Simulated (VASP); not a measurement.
# P2O5 (Cc) in VASP: single point with PBEsol

Aim: the single point of P2O5 with PBEsol.

Program: VASP 6.6.1. These are calculated values, not measurements. Logs are shortened: lines on timing, memory, paths and dates and some standing lists are left out, and cuts for length are marked.

**1. The cell of the first run**

The typed cell holds 14 atoms: a = 4.893 Å, b = 4.893 Å, c = 8.669 Å, α = 100.13°, β = 100.13°, γ = 112.10°.

**2. Single point, PBEsol**

Input file INCAR:

```
SYSTEM = P2O5
  PREC = Accurate
  ENCUT = 910
  EDIFF = 1E-6
  ISMEAR = 0
  SIGMA = 0.02
  LREAL = .False.
  LASPH = .True.
  NELM = 120
  ALGO = Normal
  ISIF = 2
  LWAVE = .False.
  LCHARG = .True.
  GGA = PS
  LELF = .True.
  LVHAR = .True.
  NBANDS = 53
  GGA_COMPAT = .False.
```

Input file KPOINTS:

```
Automatic mesh
0
Gamma
  6 6 4
  0 0 0
```

Input file POSCAR:

```
P2O5
1.0
    4.8933796976     -0.0209222477      0.0004793541
   -1.8212402844      4.5418852265      0.0004593177
   -1.5353120338     -2.2594066379      8.2271995824
P O
4 10
Direct
    0.9502817856      0.6064368106      0.3488834099
    0.2593154321      0.5999401253      0.6513866192
    0.8579914795      0.6987250732      0.8488819785
    0.8514982721      0.0077570045      0.1513881496
    0.6552862773      0.4886924755      0.3856309177
    0.1049783286      0.2682440771      0.6147580394
    0.7402446510      0.4037296921      0.8856285793
    0.5198022030      0.8534182060      0.1147601951
    0.9958166038      0.9943362949      1.0000950054
    0.2458938219      0.7442600925      0.5000949695
    0.0187135783      0.3662636765      0.2288953751
    0.1390142143      0.7883092996      0.7713361933
    0.6178216533      0.7671588252      0.7288947016
    0.0398686989      0.8874583468      0.2713368663
```

Potentials or basis: VASP PAW PBE potentials, release 64 (P, O_h).

On the command line:

```sh
> cat potpaw_PBE.64/P/POTCAR potpaw_PBE.64/O_h/POTCAR > POTCAR
> mpirun -np 1 vasp_std > vasp.out
```

OUTCAR:

```text
SYSTEM = P2O5
   PREC = Accurate
   ENCUT = 910
   EDIFF = 1E-6
   ISMEAR = 0
   LREAL = .False.
   LASPH = .True.
   NELM = 120
   ISIF = 2
   GGA = PS

 ion  position               nearest neighbor table
   1  0.950  0.606  0.349-   5 1.46  14 1.58  10 1.60  11 1.60   2 2.80   4 2.94   4 2.94
   2  0.259  0.600  0.651-   6 1.46  13 1.58  10 1.60  12 1.60   1 2.80   3 2.94   3 2.94
   3  0.858  0.699  0.849-   7 1.46  12 1.58   9 1.60  13 1.60   4 2.80   2 2.94   2 2.94
   4  0.851  0.008  0.151-   8 1.46  11 1.58   9 1.60  14 1.60   3 2.80   1 2.94   1 2.94
   5  0.655  0.489  0.386-   1 1.46
   6  0.105  0.268  0.615-   2 1.46
   7  0.740  0.404  0.886-   3 1.46
   8  0.520  0.853  0.115-   4 1.46
   9  0.996  0.994  0.000-   4 1.60   3 1.60
  10  0.246  0.744  0.500-   2 1.60   1 1.60
  11  0.019  0.366  0.229-   4 1.58   1 1.60
  12  0.139  0.788  0.771-   3 1.58   2 1.60
  13  0.618  0.767  0.729-   2 1.58   3 1.60
  14  0.040  0.887  0.271-   1 1.58   4 1.60

  LATTYP: Found a base centered monoclinic cell.
 ALAT       =     5.4659992418
 B/A-ratio  =     1.4852197444
 C/A-ratio  =     1.5859583886
 COS(beta)  =    -0.3149521172

  Lattice vectors:

 A1 = (   4.8933796976,  -0.0209222477,   0.0004793541)
 A2 = (  -1.8212402844,   4.5418852265,   0.0004593177)
 A3 = (  -1.5353120338,  -2.2594066379,   8.2271995824)

Analysis of symmetry for initial positions (statically):
=====================================================================
 Subroutine PRICEL returns:
 Original cell was already a primitive cell.

 Routine SETGRP: Setting up the symmetry group for a
 base centered monoclinic supercell.

 Subroutine GETGRP returns: Found  2 space group operations
 (whereof  1 operations were pure point group operations)
 out of a pool of  4 trial point group operations.

The static configuration has the point symmetry C_1 .
 The point group associated with its full space group is C_1h.

Analysis of symmetry for dynamics (positions and initial velocities):
=====================================================================
 Subroutine PRICEL returns:
 Original cell was already a primitive cell.

 Routine SETGRP: Setting up the symmetry group for a
 base centered monoclinic supercell.

 Subroutine GETGRP returns: Found  2 space group operations
 (whereof  1 operations were pure point group operations)
 out of a pool of  4 trial point group operations.

The dynamic configuration has the point symmetry C_1 .
 The point group associated with its full space group is C_1h.

 Subroutine INISYM returns: Found  2 space group operations
 (whereof  1 operations are pure point group operations),
 and found     1 'primitive' translations

----------------------------------------------------------------------------------------

                                     Primitive cell

  volume of cell :     182.5478

  direct lattice vectors                    reciprocal lattice vectors
     4.893379698 -0.020922248  0.000479354     0.204702717  0.082077137  0.060740981
    -1.821240284  4.541885226  0.000459318     0.000937006  0.220542476  0.060741657
    -1.535312034 -2.259406638  8.227199582    -0.000011979 -0.000017095  0.121541112

  length of vectors
     4.893424449  4.893428021  8.668847349     0.228756040  0.228756225  0.121541114

  position of ions in fractional coordinates (direct lattice)
     0.950281786  0.606436811  0.348883410
     0.259315432  0.599940125  0.651386619
     0.857991480  0.698725073  0.848881979
     0.851498272  0.007757005  0.151388150
     0.655286277  0.488692476  0.385630918
     0.104978329  0.268244077  0.614758039
     0.740244651  0.403729692  0.885628579
     0.519802203  0.853418206  0.114760195
     0.995816604  0.994336295  0.000095005
     0.245893822  0.744260092  0.500094969
     0.018713578  0.366263676  0.228895375
     0.139014214  0.788309300  0.771336193
     0.617821653  0.767158825  0.728894702
     0.039868699  0.887458347  0.271336866

  ion indices of the primitive-cell ions
   primitive index   ion index
                 1           1
                 2           2
                 3           3
                 4           4
                 5           5
                 6           6
                 7           7
                 8           8
                 9           9
                10          10
                11          11
                12          12
                13          13
                14          14

----------------------------------------------------------------------------------------

 KPOINTS: Automatic mesh

Automatic generation of k-mesh.
 Grid dimensions read from file:
 generate k-points for:    6    6    4

 Generating k-lattice:

  Cartesian coordinates                     Fractional coordinates (reciprocal lattice)
     0.034117120  0.013679523  0.010123497     0.166666667  0.000000000  0.000000000
     0.000156168  0.036757079  0.010123609     0.000000000  0.166666667  0.000000000
    -0.000002995 -0.000004274  0.030385278     0.000000000 -0.000000000  0.250000000

  Length of vectors
     0.038126007  0.038126038  0.030385278

  Shift w.r.t. Gamma in fractional coordinates (k-lattice)
     0.000000000  0.000000000  0.000000000

 Subroutine IBZKPT returns following result:
 ===========================================

 Found     47 irreducible k-points:

 Following reciprocal coordinates:
            Coordinates               Weight
  0.000000  0.000000  0.000000      1.000000
  0.166667 -0.000000  0.000000      4.000000
  0.333333 -0.000000  0.000000      4.000000
  0.500000 -0.000000  0.000000      2.000000
  0.166667  0.166667  0.000000      2.000000
  0.333333  0.166667  0.000000      4.000000
[... 16 lines left out ...]
 -0.333333  0.166667  0.250000      4.000000
 -0.166667  0.166667  0.250000      4.000000
 [... further k-points ...]
   k-points           NKPTS =     47   k-points in BZ     NKDIM =     47   number of bands    NBANDS=     53
   number of dos      NEDOS =    301   number of ions     NIONS =     14
   total plane-waves  NPLWV = 207360
   dimension x,y,z NGX =    48 NGY =   48 NGZ =   90
   dimension x,y,z NGXF=    96 NGYF=   96 NGZF=  180
   ions per type =               4  10
   NGX,Y,Z   is equivalent  to a cutoff of  16.31, 16.31, 17.26 a.u.
   NGXF,Y,Z  is equivalent  to a cutoff of  32.61, 32.61, 34.52 a.u.
 SYSTEM =  P2O5
   PREC   = accura    normal or accurate (medium, high low for compatibility)
   ISTART =      0    job   : 0-new  1-cont  2-samecut
   ICHARG =      2    charge: 1-file 2-atom 10-const
   ISPIN  =      1    spin polarized calculation?
   LNONCOLLINEAR =      F non collinear calculations
   LSORBIT =      F    spin-orbit coupling
   LASPH  =      T    aspherical Exc in radial PAW
   ENCUT  =  910.0 eV  66.88 Ry    8.18 a.u.  12.04 12.04 21.32*2*pi/ulx,y,z
   NELM   =    120;   NELMIN=  2; NELMDL= -5     # of ELM steps
   EDIFF  = 0.1E-05   stopping-criterion for ELM
   LREAL  =      F    real-space projection
   EDIFFG = 0.1E-04   stopping-criterion for IOM
   NSW    =      0    number of steps for IOM
   IBRION =     -1    ionic relax: 0-MD 1-quasi-New 2-CG
   NFREE  =      0    steps in history (QN), initial steepest desc. (CG)
   ISIF   =      2    stress and relaxation
   ISYM   =      2    0-nonsym 1-usesym 2-fastsym
   POTIM  = 0.5000    time-step for ionic-motion
   TEBEG  =    0.0;   TEEND  =   0.0 temperature during run
   PSTRESS=    0.0 pullay stress
   NELECT =      80.0000    total number of electrons
   NUPDOWN=      -1.0000    fix difference up-down
   EMIN   =  10.00;   EMAX   =-10.00  energy-range for DOS
   EFERMI =   0.00;   METHOD = LEGACY
   ISMEAR =     0;   SIGMA  =   0.02  broadening in eV -4-tet -1-fermi 0-gaus
   EFERMI_NEDOS =   21; number of points for ismear=-14 and -15
   IALGO  =     38    algorithm
   IMIX   =      4    mixing-type and parameters
     AMIX     =   0.40;   BMIX     =  1.00
     AMIX_MAG =   1.60;   BMIX_MAG =  1.00
  volume/ion in A,a.u.               =      13.04        87.99
  Fermi-wavevector in a.u.,A,eV,Ry     =   1.243500  2.349875 21.038598  1.546293
  Thomas-Fermi vector in A             =   2.377808
   LORBIT       =      0    0 simple, 1 ext, 2 COOP (PROOUT), +10 PAW based schemes
   GGA     = PS    functional components
   LHFCALC =     F    Hartree Fock is set to
   AEXX    =    0.0000 exact exchange contribution
   IVDW    =     0    specifies the selected vdW correction
   LEPSILON=     F    determine dielectric tensor
   LRPA    =     F    only Hartree local field effects (RPA)
 non-spin polarized calculation
 Gauss-broadening in eV      SIGMA  =   0.02
  energy-cutoff  :      910.00
  volume of cell :      182.55
 maximum number of plane-waves:     11432
   NGX = 25   NGY = 25   NGZ = 43

 number of electron      79.9999998 magnetization

 Free energy of the ion-electron system (eV)
  ---------------------------------------------------
  ext. energy  EPLUGINS =         0.00000000
  ---------------------------------------------------
  free energy    TOTEN  =      -103.67215720 eV

  energy without entropy =     -103.67215720  energy(sigma->0) =     -103.67215720

 E-fermi :   0.6795     XC(G=0):  -9.1916

 val. band max:        0.4970338346   @ k =   0.0000   0.0000   0.0000
 cond. band min:       5.9205554809   @ k =   0.0000   0.0000   0.0000
 fundamental gap:      5.4235216464
 Fermi energy:         0.6794882780

 k-point     1 :       0.0000    0.0000    0.0000
  band No.  band energies     occupation
      1     -21.6015      2.00000
      2     -20.8675      2.00000
      3     -20.1139      2.00000
      4     -18.7342      2.00000
      5     -18.7244      2.00000
      6     -18.6613      2.00000
[... 44 lines left out ...]
     51      10.5626      0.00000
     52      10.7503      0.00000

 k-point     2 :       0.1667   -0.0000    0.0000
  band No.  band energies     occupation
      1     -21.5504      2.00000
      2     -20.8460      2.00000
      3     -20.1339      2.00000
      4     -18.8701      2.00000
      5     -18.7281      2.00000
      6     -18.6723      2.00000
[... 44 lines left out ...]
     51      10.3997      0.00000
     52      10.7686      0.00000

 k-point     3 :       0.3333   -0.0000    0.0000
  band No.  band energies     occupation
      1     -21.4391      2.00000
      2     -20.7744      2.00000
      3     -20.2201      2.00000
      4     -19.1161      2.00000
      5     -18.7292      2.00000
      6     -18.6828      2.00000
[... 44 lines left out ...]
     51      10.0994      0.00000
     52      10.7310      0.00000
[... 1046 lines left out ...]
 k-point    23 :      -0.3333    0.1667    0.2500
  band No.  band energies     occupation
      1     -21.3840      2.00000
      2     -20.7612      2.00000
      3     -20.2310      2.00000
      4     -19.2544      2.00000
      5     -18.7304      2.00000
      6     -18.6834      2.00000
[... 44 lines left out ...]
     51      10.0923      0.00000
     52      10.7167      0.00000

 k-point    24 :      -0.1667    0.1667    0.2500
  band No.  band energies     occupation
      1     -21.4506      2.00000
      2     -20.9866      2.00000
      3     -19.9412      2.00000
      4     -19.1144      2.00000
      5     -18.7305      2.00000
      6     -18.6952      2.00000
[... 44 lines left out ...]
     51      10.1893      0.00000
     52      10.7294      0.00000

 [... further k-points ...]

 [bands above 52 left out]

------------------------ aborting loop because EDIFF is reached ----------------------------------------

  FORCE on cell =-STRESS in cart. coord.  units (eV):
  Direction    XX          YY          ZZ          XY          YZ          ZX
  --------------------------------------------------------------------------------------
  -------------------------------------------------------------------------------------
  Total       -1.3568139     -1.4257036     -1.2477588     -0.0869717     -0.0021963     -0.0015000
  in kB      -11.9084222    -12.5130506    -10.9512721     -0.7633292     -0.0192763     -0.0131651
  external PRESSURE =     -11.7909150 kB  Pullay stress =       0.0000000 kB

 VOLUME and BASIS-vectors are now :
 -----------------------------------------------------------------------------
  energy-cutoff  :      910.00
  volume of cell :      182.55
      direct lattice vectors                 reciprocal lattice vectors
     4.893379698 -0.020922248  0.000479354     0.204702717  0.082077137  0.060740981
    -1.821240284  4.541885226  0.000459318     0.000937006  0.220542476  0.060741657
    -1.535312034 -2.259406638  8.227199582    -0.000011979 -0.000017095  0.121541112

 POSITION                                       TOTAL-FORCE (eV/Angst)
 -----------------------------------------------------------------------------------
      3.00998      1.94621      2.87107        -0.028811     -0.005175      0.006572
     -0.82379      1.24769      5.35949         0.005794     -0.028929     -0.006775
      1.62263      1.23761      6.98465         0.005797     -0.028693      0.006572
      3.92015     -0.32463      1.24591        -0.029030     -0.005265     -0.006775
      1.72447      1.33458      3.17320         0.095545      0.047404     -0.022264
     -0.91868     -0.17285      5.05791         0.008602      0.106178      0.022510
      1.52729     -0.18279      7.28678         0.008893      0.106287     -0.022264
      0.81312      3.60596      0.94480         0.095551      0.047093      0.022510
      3.06184      4.49511      0.00172        -0.030451     -0.044829     -0.000013
     -0.92003      2.24528      4.11484        -0.030467     -0.044819     -0.000013
     -0.92691      1.14597      1.88335        -0.029580     -0.034605      0.007987
     -1.93969      1.83474      6.34637        -0.021335     -0.039882     -0.008017
      0.50697      1.82455      5.99741        -0.021282     -0.040244      0.007987
     -1.83777      3.41684      2.23277        -0.029224     -0.034521     -0.008017
 -----------------------------------------------------------------------------------
    total drift:                                0.157247     -0.112415      0.001108

  FREE ENERGIE OF THE ION-ELECTRON SYSTEM (eV)
  ---------------------------------------------------
  free  energy   TOTEN  =      -103.6721572011 eV

  energy  without entropy=     -103.6721572011  energy(sigma->0) =     -103.67215720
```

It took 27 min on 1 thread of Intel Xeon Platinum 8375C at 2.90GHz (Ice Lake), shared host; peak memory 0.96 GiB.

Results:

* Free energy: -103.6722 eV
* Pressure: -1.2 GPa
* Largest force: 0.109 eV/Å
* Band gap on the k mesh: 5.42 eV

Forces in eV/Å, atoms in the order of the input:
```
P   -0.029 -0.005  0.007
P    0.006 -0.029 -0.007
P    0.006 -0.029  0.007
P   -0.029 -0.005 -0.007
O    0.096  0.047 -0.022
O    0.009  0.106  0.023
O    0.009  0.106 -0.022
O    0.096  0.047  0.023
O   -0.030 -0.045  0.000
O   -0.030 -0.045  0.000
O   -0.030 -0.035  0.008
O   -0.021 -0.040 -0.008
O   -0.021 -0.040  0.008
O   -0.029 -0.035 -0.008
```

Stress tensor (GPa, compression positive):
```
-1.19 -0.08  0.00
-0.08 -1.25  0.00
 0.00  0.00 -1.10
```

Caveat: the cutoff is under 1.25 times the usual one of these potentials, so pressure, stress and relaxed cells hold a basis-set (Pulay) error; the PAW data sets were made with another functional, which shifts forces and pressure a little.
